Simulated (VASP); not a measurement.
# Si14GeC16 (a cell with a defect) in VASP: notebook

Runs on Si14GeC16 (a cell with a defect). Level: PBE. Tasks: single point.

All numbers are computed with VASP 6.6.1; they aren't measurements. Logs are shortened: lines on timing, memory, paths and dates and some standing lists are left out, and cuts for length are marked.

### Step 1. The cell of the first run

The cell holds a defect, 31 atoms: a = 6.188 Å, b = 6.188 Å, c = 10.129 Å, α = 90.00°, β = 90.00°, γ = 120.00°.

### Step 2. Single point, PBE

Input file INCAR:

```
SYSTEM = Si14GeC16
PREC = Accurate
ENCUT = 520
EDIFF = 1E-6
ISMEAR = -1
SIGMA = 0.01
LREAL = Auto
LASPH = .TRUE.
NELM = 120
ALGO = Normal
ISIF = 2
LWAVE = .FALSE.
LCHARG = .TRUE.
GGA = PE
LELF = .TRUE.
LVHAR = .TRUE.
NELECT = 136.0
NBANDS = 88
GGA_COMPAT = .FALSE.
```

Input file KPOINTS:

```
Automatic mesh
0
Gamma
  1 1 1
  0.25 0.25 0.25
```

Input file POSCAR:

```
Si14GeC16
1.0
    6.1879230300      0.0000000560      0.0000000000
   -3.0939615635      5.3588985120      0.0000000000
    0.0000000000      0.0000000000     10.1287833600
Si Ge C
14 1 16
Direct
    0.3360655719      0.1666670187      0.9383640689
    0.0010471739      0.0087703660      0.1898815285
    0.3334198758      0.6644733969      0.9373611749
    0.1785357401      0.8450077404      0.4320246085
    0.0002684542      0.5048028410      0.6853935276
    0.0003859935      0.4965670632      0.1912151497
    0.8376099732      0.1689454190      0.9373649952
    0.6553150192      0.3332509036      0.4365037043
    0.5038869842      0.0002703266      0.6857246925
    0.5007734886     -0.0002663967      0.1877348534
    0.8323904948      0.6652414204      0.9387151701
    0.6677939284      0.8210366801      0.4384999592
    0.5002093433      0.4967678144      0.6821462901
    0.4851836818      0.4938474925      0.1912174471
    0.0070602146      0.0002823597      0.6820912893
    0.3483196231      0.1710329962      0.7531755075
    0.1576476047      0.3330290682      0.2424573884
    0.0015292486     -0.0167512839      0.4945688833
   -0.0001758603     -0.0015836193     -0.0006450075
    0.3353978742      0.6654287752      0.7494065186
    0.1669001719      0.8367465344      0.2460808893
   -0.0196499519      0.5306394800      0.5027596635
   -0.0005028374      0.5024397924      0.0006781988
    0.8351342567      0.1722063584      0.7498988674
    0.6616137391      0.3339434384      0.2488007360
    0.5082242453     -0.0002345705      0.5003019487
    0.5025490731      0.0000210783      0.0004421013
    0.8269031612      0.6565390966      0.7558874411
    0.6626752302      0.8312011394      0.2487903271
    0.5035096888      0.4965689334      0.5044604151
    0.5003156447      0.4998556380      0.0016121757
```

Potentials or basis: VASP PAW PBE potentials, release 64 (Si, Ge_d, C).

Started as:

```
$ cat potpaw_PBE.64/Si/POTCAR potpaw_PBE.64/Ge_d/POTCAR potpaw_PBE.64/C/POTCAR > POTCAR
$ mpirun -np 1 vasp_std > vasp.out
```

OUTCAR:

```text
SYSTEM = Si14GeC16
   PREC = Accurate
   ENCUT = 520
   EDIFF = 1E-6
   ISMEAR = -1
   LREAL = Auto
   LASPH = .TRUE.
   NELM = 120
   ISIF = 2
   GGA = PE
   NELECT = 136.0

 ion  position               nearest neighbor table
   1  0.336  0.167  0.938-  16 1.88  27 1.89  31 1.90  19 1.90  11 3.08  10 3.09   3 3.09   7 3.09
                             7 3.10   3 3.10  14 3.11  11 3.11   2 3.12   9 3.12  13 3.14
   2  0.001  0.009  0.190-  17 1.82  21 1.90  29 1.91  19 1.93  14 3.00   6 3.02   4 3.06  10 3.07
                            12 3.09   7 3.09   1 3.12  10 3.12  11 3.14
   3  0.333  0.664  0.937-  31 1.89  23 1.90  20 1.90  27 1.91   7 3.07  11 3.09   1 3.09  14 3.10
                             1 3.10  11 3.10  10 3.11   5 3.11   9 3.12   7 3.12   6 3.13  13 3.15
   4  0.179  0.845  0.432-  18 1.81  22 1.85  21 1.88  26 1.90   8 2.99  10 3.02   2 3.06   6 3.07
                            12 3.09  12 3.11   9 3.11   5 3.15
   5  0.000  0.505  0.685-  22 1.87  28 1.88  24 1.90  20 1.91  13 3.07   9 3.09   9 3.10  11 3.11
                             3 3.11  13 3.12   7 3.12   8 3.13   4 3.15
   6  0.000  0.497  0.191-  17 1.80  21 1.91  25 1.91  23 1.93  14 3.01   2 3.02   4 3.07  10 3.08
                             8 3.10  10 3.11   7 3.11  11 3.13   3 3.13
   7  0.838  0.169  0.937-  19 1.89  23 1.90  24 1.90  27 1.91   3 3.07  11 3.09   2 3.09   1 3.09
                             1 3.10  11 3.10  10 3.11   6 3.11   9 3.11   3 3.12   5 3.12
   8  0.655  0.333  0.437-  30 1.82  22 1.88  25 1.90  26 1.90  12 2.98   4 2.99  13 3.02  14 3.05
                            10 3.09   9 3.09   6 3.10   5 3.13
   9  0.504  0.000  0.686-  16 1.88  26 1.88  24 1.89  20 1.91  13 3.08   5 3.09   8 3.09   5 3.10
                            13 3.10   4 3.11  12 3.11   7 3.11   3 3.12   1 3.12
  10  0.501  1.000  0.188-  29 1.88  21 1.88  25 1.90  27 1.90   4 3.02   2 3.07   6 3.08  14 3.08
                             1 3.09   8 3.09   6 3.11  14 3.11   3 3.11   7 3.11   2 3.12  12 3.14
  11  0.832  0.665  0.939-  28 1.85  23 1.88  19 1.89  31 1.89   1 3.08   3 3.09   7 3.09   7 3.10
                             3 3.10   1 3.11   5 3.11   6 3.13   2 3.14
  12  0.668  0.821  0.438-  30 1.86  18 1.88  26 1.92  29 1.92   8 2.98  13 3.02  14 3.06   4 3.09
                             2 3.09   4 3.11   9 3.11  10 3.14
  13  0.500  0.497  0.682-  30 1.80  16 1.89  28 1.90  20 1.91   8 3.02  12 3.02   5 3.07   9 3.08
                             9 3.10   5 3.12   1 3.14   3 3.15
  14  0.485  0.494  0.191-  17 1.83  25 1.90  29 1.90  31 1.92   2 3.00   6 3.01   8 3.05  12 3.06
                            10 3.08   3 3.10   1 3.11  10 3.11
  15  0.007  0.000  0.682-  18 1.90  16 1.97  24 1.97  28 1.99
  16  0.348  0.171  0.753-   1 1.88   9 1.88  13 1.89  15 1.97
  17  0.158  0.333  0.242-   6 1.80   2 1.82  14 1.83
  18  0.002  0.983  0.495-   4 1.81  12 1.88  15 1.90
  19  1.000  0.998  0.999-  11 1.89   7 1.89   1 1.90   2 1.93
  20  0.335  0.665  0.749-   3 1.90   9 1.91   5 1.91  13 1.91
  21  0.167  0.837  0.246-  10 1.88   4 1.88   2 1.90   6 1.91
  22  0.980  0.531  0.503-   4 1.85   5 1.87   8 1.88
  23  0.999  0.502  0.001-  11 1.88   7 1.90   3 1.90   6 1.93
  24  0.835  0.172  0.750-   9 1.89   5 1.90   7 1.90  15 1.97
  25  0.662  0.334  0.249-  14 1.90  10 1.90   8 1.90   6 1.91
  26  0.508  1.000  0.500-   9 1.88   4 1.90   8 1.90  12 1.92
  27  0.503  0.000  0.000-   1 1.89  10 1.90   7 1.91   3 1.91
  28  0.827  0.657  0.756-  11 1.85   5 1.88  13 1.90  15 1.99
  29  0.663  0.831  0.249-  10 1.88  14 1.90   2 1.91  12 1.92
  30  0.504  0.497  0.504-  13 1.80   8 1.82  12 1.86
  31  0.500  0.500  0.002-  11 1.89   3 1.89   1 1.90  14 1.92

  LATTYP: Found a hexagonal cell.
 ALAT       =     6.1879230300
 C/A-ratio  =     1.6368631786

  Lattice vectors:

 A1 = (   6.1879230300,   0.0000000560,   0.0000000000)
 A2 = (  -3.0939615635,   5.3588985120,   0.0000000000)
 A3 = (   0.0000000000,   0.0000000000,  10.1287833600)

[... 45 lines left out ...]
   TEBEG  =    0.0;   TEEND  =   0.0 temperature during run
   PSTRESS=    0.0 pullay stress
   NELECT =     136.0000    total number of electrons
   NUPDOWN=      -1.0000    fix difference up-down
   EMIN   =  10.00;   EMAX   =-10.00  energy-range for DOS
   EFERMI =   0.00;   METHOD = LEGACY
   ISMEAR =    -1;   SIGMA  =   0.01  broadening in eV -4-tet -1-fermi 0-gaus
   EFERMI_NEDOS =   21; number of points for ismear=-14 and -15
   IALGO  =     38    algorithm
   IMIX   =      4    mixing-type and parameters
     AMIX     =   0.40;   BMIX     =  1.00
     AMIX_MAG =   1.60;   BMIX_MAG =  1.00
  volume/ion in A,a.u.               =      10.83        73.12
  Fermi-wavevector in a.u.,A,eV,Ry     =   1.211142  2.288727 19.957924  1.466866
  Thomas-Fermi vector in A             =   2.346667
   LORBIT       =      0    0 simple, 1 ext, 2 COOP (PROOUT), +10 PAW based schemes
   GGA     = PE    functional components
   LHFCALC =     F    Hartree Fock is set to
   AEXX    =    0.0000 exact exchange contribution
   IVDW    =     0    specifies the selected vdW correction
   LEPSILON=     F    determine dielectric tensor
   LRPA    =     F    only Hartree local field effects (RPA)
 non-spin polarized calculation
  energy-cutoff  :      520.00
  volume of cell :      335.88
 maximum number of plane-waves:      9024
 NGX is ok and might be reduce to    48
   NGX = 23   NGY = 23   NGZ = 37

 number of electron     135.9999999 magnetization

 Free energy of the ion-electron system (eV)
  ---------------------------------------------------
  ext. energy  EPLUGINS =         0.00000000
  ---------------------------------------------------
  free energy    TOTEN  =      -214.75706331 eV

  energy without entropy =     -214.75704485  energy(sigma->0) =     -214.75705408

 E-fermi :   8.5784     XC(G=0): -11.2393

 val. band max:        8.4937787085   @ k =  -0.2500   0.5000   0.2500
 cond. band min:       8.6655226638   @ k =  -0.2500   0.5000   0.2500
 fundamental gap:      0.1717439553
 Fermi energy:         8.5784285049

 k-point     1 :       0.2500    0.2500    0.2500
  band No.  band energies     occupation
      1     -16.4688      2.00000
      2     -16.4611      2.00000
      3     -16.4360      2.00000
      4     -16.3845      2.00000
      5     -16.3749      2.00000
      6      -7.2817      2.00000
[... 487 lines left out ...]
     79      12.8219      0.00000
     80      13.0157      0.00000
 [bands above 80 left out]

------------------------ aborting loop because EDIFF is reached ----------------------------------------

  FORCE on cell =-STRESS in cart. coord.  units (eV):
  Direction    XX          YY          ZZ          XY          YZ          ZX
  --------------------------------------------------------------------------------------
  -------------------------------------------------------------------------------------
  Total       20.2856493     17.9817027     34.8576516     -1.4067507      1.5111642      0.6714030
  in kB       96.7657741     85.7755824    166.2765432     -6.7104247      7.2084935      3.2026991
  external PRESSURE =     116.2726332 kB  Pullay stress =       0.0000000 kB

 VOLUME and BASIS-vectors are now :
 -----------------------------------------------------------------------------
  energy-cutoff  :      520.00
  volume of cell :      335.88
      direct lattice vectors                 reciprocal lattice vectors
     6.187923030  0.000000056  0.000000000     0.161605112  0.093302757  0.000000000
    -3.093961564  5.358898512  0.000000000    -0.000000002  0.186605511  0.000000000
     0.000000000  0.000000000 10.128783360     0.000000000  0.000000000  0.098728541

 POSITION                                       TOTAL-FORCE (eV/Angst)
 -----------------------------------------------------------------------------------
      1.56389      0.89315      9.50449        -0.107923      0.091245      0.075710
     -0.02066      0.04700      1.92327        -0.062737      0.057881      0.070862
      0.00732      3.56085      9.49433        -0.058577      0.065126     -0.055217
     -1.50966      4.52831      4.37588         0.136842     -0.605875      0.130544
     -1.56018      2.70519      6.94220         0.115548     -0.045971     -0.434571
     -1.53397      2.66105      1.93678        -0.158600      0.130247     -0.078457
[... 23 lines left out ...]
      1.57931      2.66106      5.10957        -0.272976      0.288110     -0.069100
      1.54938      2.67868      0.01633         0.041506     -0.009278      0.026859
 -----------------------------------------------------------------------------------
    total drift:                                0.005236      0.003008      0.011073

  FREE ENERGIE OF THE ION-ELECTRON SYSTEM (eV)
  ---------------------------------------------------
  free  energy   TOTEN  =      -214.7570633090 eV

  energy  without entropy=     -214.7570448454  energy(sigma->0) =     -214.75705408
```

Wall time 6.4 min (1 thread of Intel Xeon Platinum 8375C at 2.90GHz (Ice Lake), shared host); peak memory 0.47 GiB.

Results:

| Item | Value |
| --- | --- |
| Free energy | -214.7571 eV |
| Largest force | 0.653 eV/Å |

Forces on the atoms (eV/Å):
```
Si  -0.108  0.091  0.076
Si  -0.063  0.058  0.071
Si  -0.059  0.065 -0.055
Si   0.137 -0.606  0.131
Si   0.116 -0.046 -0.435
Si  -0.159  0.130 -0.078
Si  -0.131  0.055 -0.063
Si   0.622  0.168  0.106
Si   0.146 -0.052 -0.013
Si  -0.171  0.108 -0.017
Si  -0.143  0.017 -0.010
Si  -0.235  0.226 -0.263
Si   0.010  0.103  0.241
Si  -0.116  0.029 -0.025
Ge  -0.070 -0.024  0.136
C   -0.132 -0.061 -0.130
C    0.354 -0.204  0.033
C   -0.300 -0.111 -0.055
C    0.048 -0.054 -0.018
C   -0.127  0.109  0.120
C    0.165 -0.097 -0.051
C    0.317 -0.082  0.109
C    0.037 -0.088  0.032
C   -0.201  0.071  0.042
C    0.094 -0.125 -0.051
C   -0.124  0.051  0.046
C    0.080 -0.058 -0.002
C    0.001  0.172  0.018
C    0.239 -0.125  0.151
C   -0.273  0.288 -0.069
C    0.042 -0.009  0.027
```

Caveat: the k points lie up to 1.17 Å⁻¹ apart; the cell carries a net charge on a neutralising background, which shifts energy and pressure; the cell is charged against a uniform background, so pressure and absolute levels hang on convention.

### Step 3. Single point, PBE

Input file INCAR:

```
SYSTEM = Si14GeC16
PREC = Accurate
ENCUT = 520
EDIFF = 1E-6
ISMEAR = -1
SIGMA = 0.01
LREAL = Auto
LASPH = .True.
NELM = 120
ALGO = Normal
ISIF = 2
LWAVE = .False.
LCHARG = .False.
GGA = PE
NBANDS = 88
NELECT = 136.0
GGA_COMPAT = .False.
```

KPOINTS is that of step 2.

Input file POSCAR:

```
Si14GeC16
1.0
    6.1879230300      0.0000000600      0.0000000000
   -3.0939615600      5.3588985100      0.0000000000
    0.0000000000      0.0000000000     10.1287833600
Si Ge C
14 1 16
Direct
    0.3360656777      0.1666670825      0.9383640327
    0.0010472760      0.0087704591      0.1898815417
    0.3334198594      0.6644734871      0.9373611482
    0.1785357730      0.8450077905      0.4320246415
    0.0002685027      0.5048028051      0.6853935713
    0.0003859323      0.4965669708      0.1912151668
    0.8376098690      0.1689453435      0.9373649986
    0.6553149701      0.3332509390      0.4365036592
    0.5038869339      0.0002703857      0.6857247068
    0.5007734439     -0.0002664783      0.1877348870
    0.8323904775      0.6652413632      0.9387152101
    0.6677939827      0.8210366275      0.4384999503
    0.5002092489      0.4967677527      0.6821462909
    0.4851836978      0.4938475633      0.1912174376
    0.0070601283      0.0002823341      0.6820912991
    0.3483195896      0.1710330915      0.7531755522
    0.1576475884      0.3330290707      0.2424573527
    0.0015293370     -0.0167512036      0.4945688758
   -0.0001758901     -0.0015835344     -0.0006449936
    0.3353978181      0.6654287207      0.7494064914
    0.1669002253      0.8367465780      0.2460808876
   -0.0196500367      0.5306394581      0.5027596918
   -0.0005028363      0.5024398195      0.0006781663
    0.8351342720      0.1722062749      0.7498988506
    0.6616137793      0.3339434320      0.2488007602
    0.5082242035     -0.0002345688      0.5003019435
    0.5025491119      0.0000210808      0.0004421064
    0.8269030579      0.6565390152      0.7558874277
    0.6626752777      0.8312012164      0.2487902950
    0.5035097298      0.4965690178      0.5044603896
    0.5003157455      0.4998557008      0.0016121383
```

Potentials or basis: VASP PAW PBE potentials, release 64 (Si, Ge_d, C).

Started as:

```
$ cat potpaw_PBE.64/Si/POTCAR potpaw_PBE.64/Ge_d/POTCAR potpaw_PBE.64/C/POTCAR > POTCAR
$ mpirun -np 1 vasp_std > vasp.out
```

It took 5.4 min on 1 thread of Intel Xeon Platinum 8375C at 2.90GHz (Ice Lake), shared host; peak memory 0.47 GiB.

It converged, with:

```
Free energy   : -214.7571 eV
Largest force : 0.653 eV/Å
```

Forces in eV/Å, atoms in the order of the input:
```
Si  -0.108  0.091  0.076
Si  -0.063  0.058  0.071
Si  -0.059  0.065 -0.055
Si   0.137 -0.606  0.131
Si   0.116 -0.046 -0.435
Si  -0.159  0.130 -0.078
Si  -0.131  0.055 -0.063
Si   0.622  0.168  0.106
Si   0.146 -0.052 -0.013
Si  -0.171  0.108 -0.017
Si  -0.143  0.017 -0.010
Si  -0.235  0.226 -0.263
Si   0.010  0.103  0.241
Si  -0.116  0.029 -0.025
Ge  -0.070 -0.024  0.136
C   -0.132 -0.061 -0.130
C    0.354 -0.204  0.033
C   -0.300 -0.111 -0.055
C    0.048 -0.054 -0.018
C   -0.127  0.109  0.120
C    0.165 -0.097 -0.051
C    0.317 -0.082  0.109
C    0.037 -0.088  0.032
C   -0.201  0.071  0.042
C    0.094 -0.125 -0.051
C   -0.124  0.051  0.046
C    0.080 -0.058 -0.002
C    0.001  0.172  0.018
C    0.239 -0.125  0.151
C   -0.273  0.288 -0.069
C    0.041 -0.009  0.027
```

Levels at points of the mesh, in eV from the Fermi level:
```
           k point  band 64  band 65  band 66  band 67  band 68  band 69  band 70  band 71  band 72  band 73
(0.25, 0.25, 0.25)    -2.42    -2.19    -1.75    -1.12    -0.19     0.25     2.38     2.63     2.74     2.88
```

Caveat: the k points lie up to 1.17 Å⁻¹ apart; the cell carries a net charge on a neutralising background, which shifts energy and pressure; the cell is charged against a uniform background, so pressure and absolute levels hang on convention.

### Step 4. Single point, PBE

Input file INCAR:

```
PREC = Accurate ; ENCUT = 520
EDIFF = 1E-6 ; ISMEAR = -1
SIGMA = 0.01 ; LREAL = Auto
LASPH = True ; NELM = 120
ALGO = Normal ; ISIF = 2
LWAVE = False ; LCHARG = False
GGA = PE ; NBANDS = 88
NELECT = 136.0 ; GGA_COMPAT = False
```

KPOINTS is that of step 3.

Input file POSCAR:

```
Si14GeC16
1.0
    6.1879230300      0.0000000600      0.0000000000
   -3.0939615600      5.3588985100      0.0000000000
    0.0000000000      0.0000000000     10.1287833600
Si Ge C
14 1 16
Direct
    0.3340625303      0.1690968728      0.9343686861
   -0.0051592745     -0.0033103817      0.1914174616
    0.3370341445      0.6684864386      0.9380011066
    0.1656326881      0.8139320015      0.4318586788
    0.0061434418      0.5313211277      0.6894138962
   -0.0045677190      0.4873578022      0.1900853174
    0.8420064358      0.1704413599      0.9336731435
    0.6537937044      0.3256010461      0.4409898841
    0.5083421693      0.0099471877      0.6868351067
    0.4962692826     -0.0051635667      0.1862538602
    0.8373103864      0.6732459932      0.9354263650
    0.6388687859      0.7993776993      0.4371043237
    0.5302470258      0.5272227050      0.6877005611
    0.4846792261      0.4866834044      0.1891986364
    0.0681562374      0.1169363433      0.6418205197
    0.3589547919      0.1895158075      0.7497876823
    0.1547208070      0.3221398926      0.2426807754
   -0.0275570442     -0.0564925792      0.4836351836
    0.0010915669      0.0008540934      0.0012139661
    0.3439407607      0.6782113848      0.7515633151
    0.1619745298      0.8242733058      0.2459096924
   -0.0171647560      0.5033368324      0.5076285885
    0.0001943882      0.5018798163     -0.0000336664
    0.8448467776      0.1924535326      0.7465797946
    0.6589222976      0.3272278729      0.2515490666
    0.4953841582     -0.0106762667      0.5012275235
    0.5048166899      0.0047847463     -0.0016197404
    0.8493307035      0.6948299062      0.7540222481
    0.6530793481      0.8215624820      0.2477204725
    0.4918085241      0.4855617186      0.5086027430
    0.5028586233      0.5007872354      0.0007409577
```

Started as:

```
$ cat potpaw_PBE.64/Si/POTCAR potpaw_PBE.64/Ge_d/POTCAR potpaw_PBE.64/C/POTCAR > POTCAR
$ mpirun -np 1 vasp_std > vasp.out
```

Run time: 5.1 min. Hardware: 1 thread of Intel Xeon Platinum 8375C at 2.90GHz (Ice Lake), shared host; peak memory 0.47 GiB.

The run converged. Its results:

* Free energy: -213.3456 eV
* Largest force: 2.141 eV/Å

Forces on the atoms (eV/Å):
```
Si  -0.087  0.043  0.236
Si  -0.097  0.147  0.090
Si  -0.151  0.044 -0.031
Si   0.063 -0.208  0.040
Si   0.052 -0.003 -0.301
Si  -0.048  0.082 -0.172
Si  -0.125  0.123  0.033
Si   0.443  0.140 -0.015
Si   0.280 -0.048 -0.083
Si  -0.130  0.114 -0.021
Si   0.017 -0.047 -0.070
Si   0.024  0.465 -0.434
Si  -0.026  0.066 -0.014
Si  -0.203 -0.005  0.068
Ge  -0.203 -1.501  1.512
C    0.079  0.168 -0.112
C    0.203 -0.113  0.027
C    0.004  0.283 -0.178
C    0.104 -0.065 -0.086
C   -0.100  0.084  0.033
C    0.211 -0.054 -0.174
C   -0.171  0.385 -0.357
C   -0.011  0.013 -0.031
C   -0.271 -0.079  0.005
C    0.073 -0.086 -0.096
C   -0.072  0.114 -0.039
C    0.037 -0.079 -0.024
C   -0.016  0.162 -0.030
C    0.238 -0.110  0.089
C   -0.111 -0.009  0.192
C   -0.007 -0.025 -0.058
```

Levels at points of the mesh, in eV from the Fermi level:
```csv
k point,band 65,band 66,band 67,band 68,band 69,band 70,band 71,band 72
"(0.25, 0.25, 0.25)",-1.87,-1.52,-1.03,-0.05,0.16,2.25,2.68,2.93
```

Caveat: the k points lie up to 1.17 Å⁻¹ apart; the cell carries a net charge on a neutralising background, which shifts energy and pressure; the cell is charged against a uniform background, so pressure and absolute levels hang on convention.
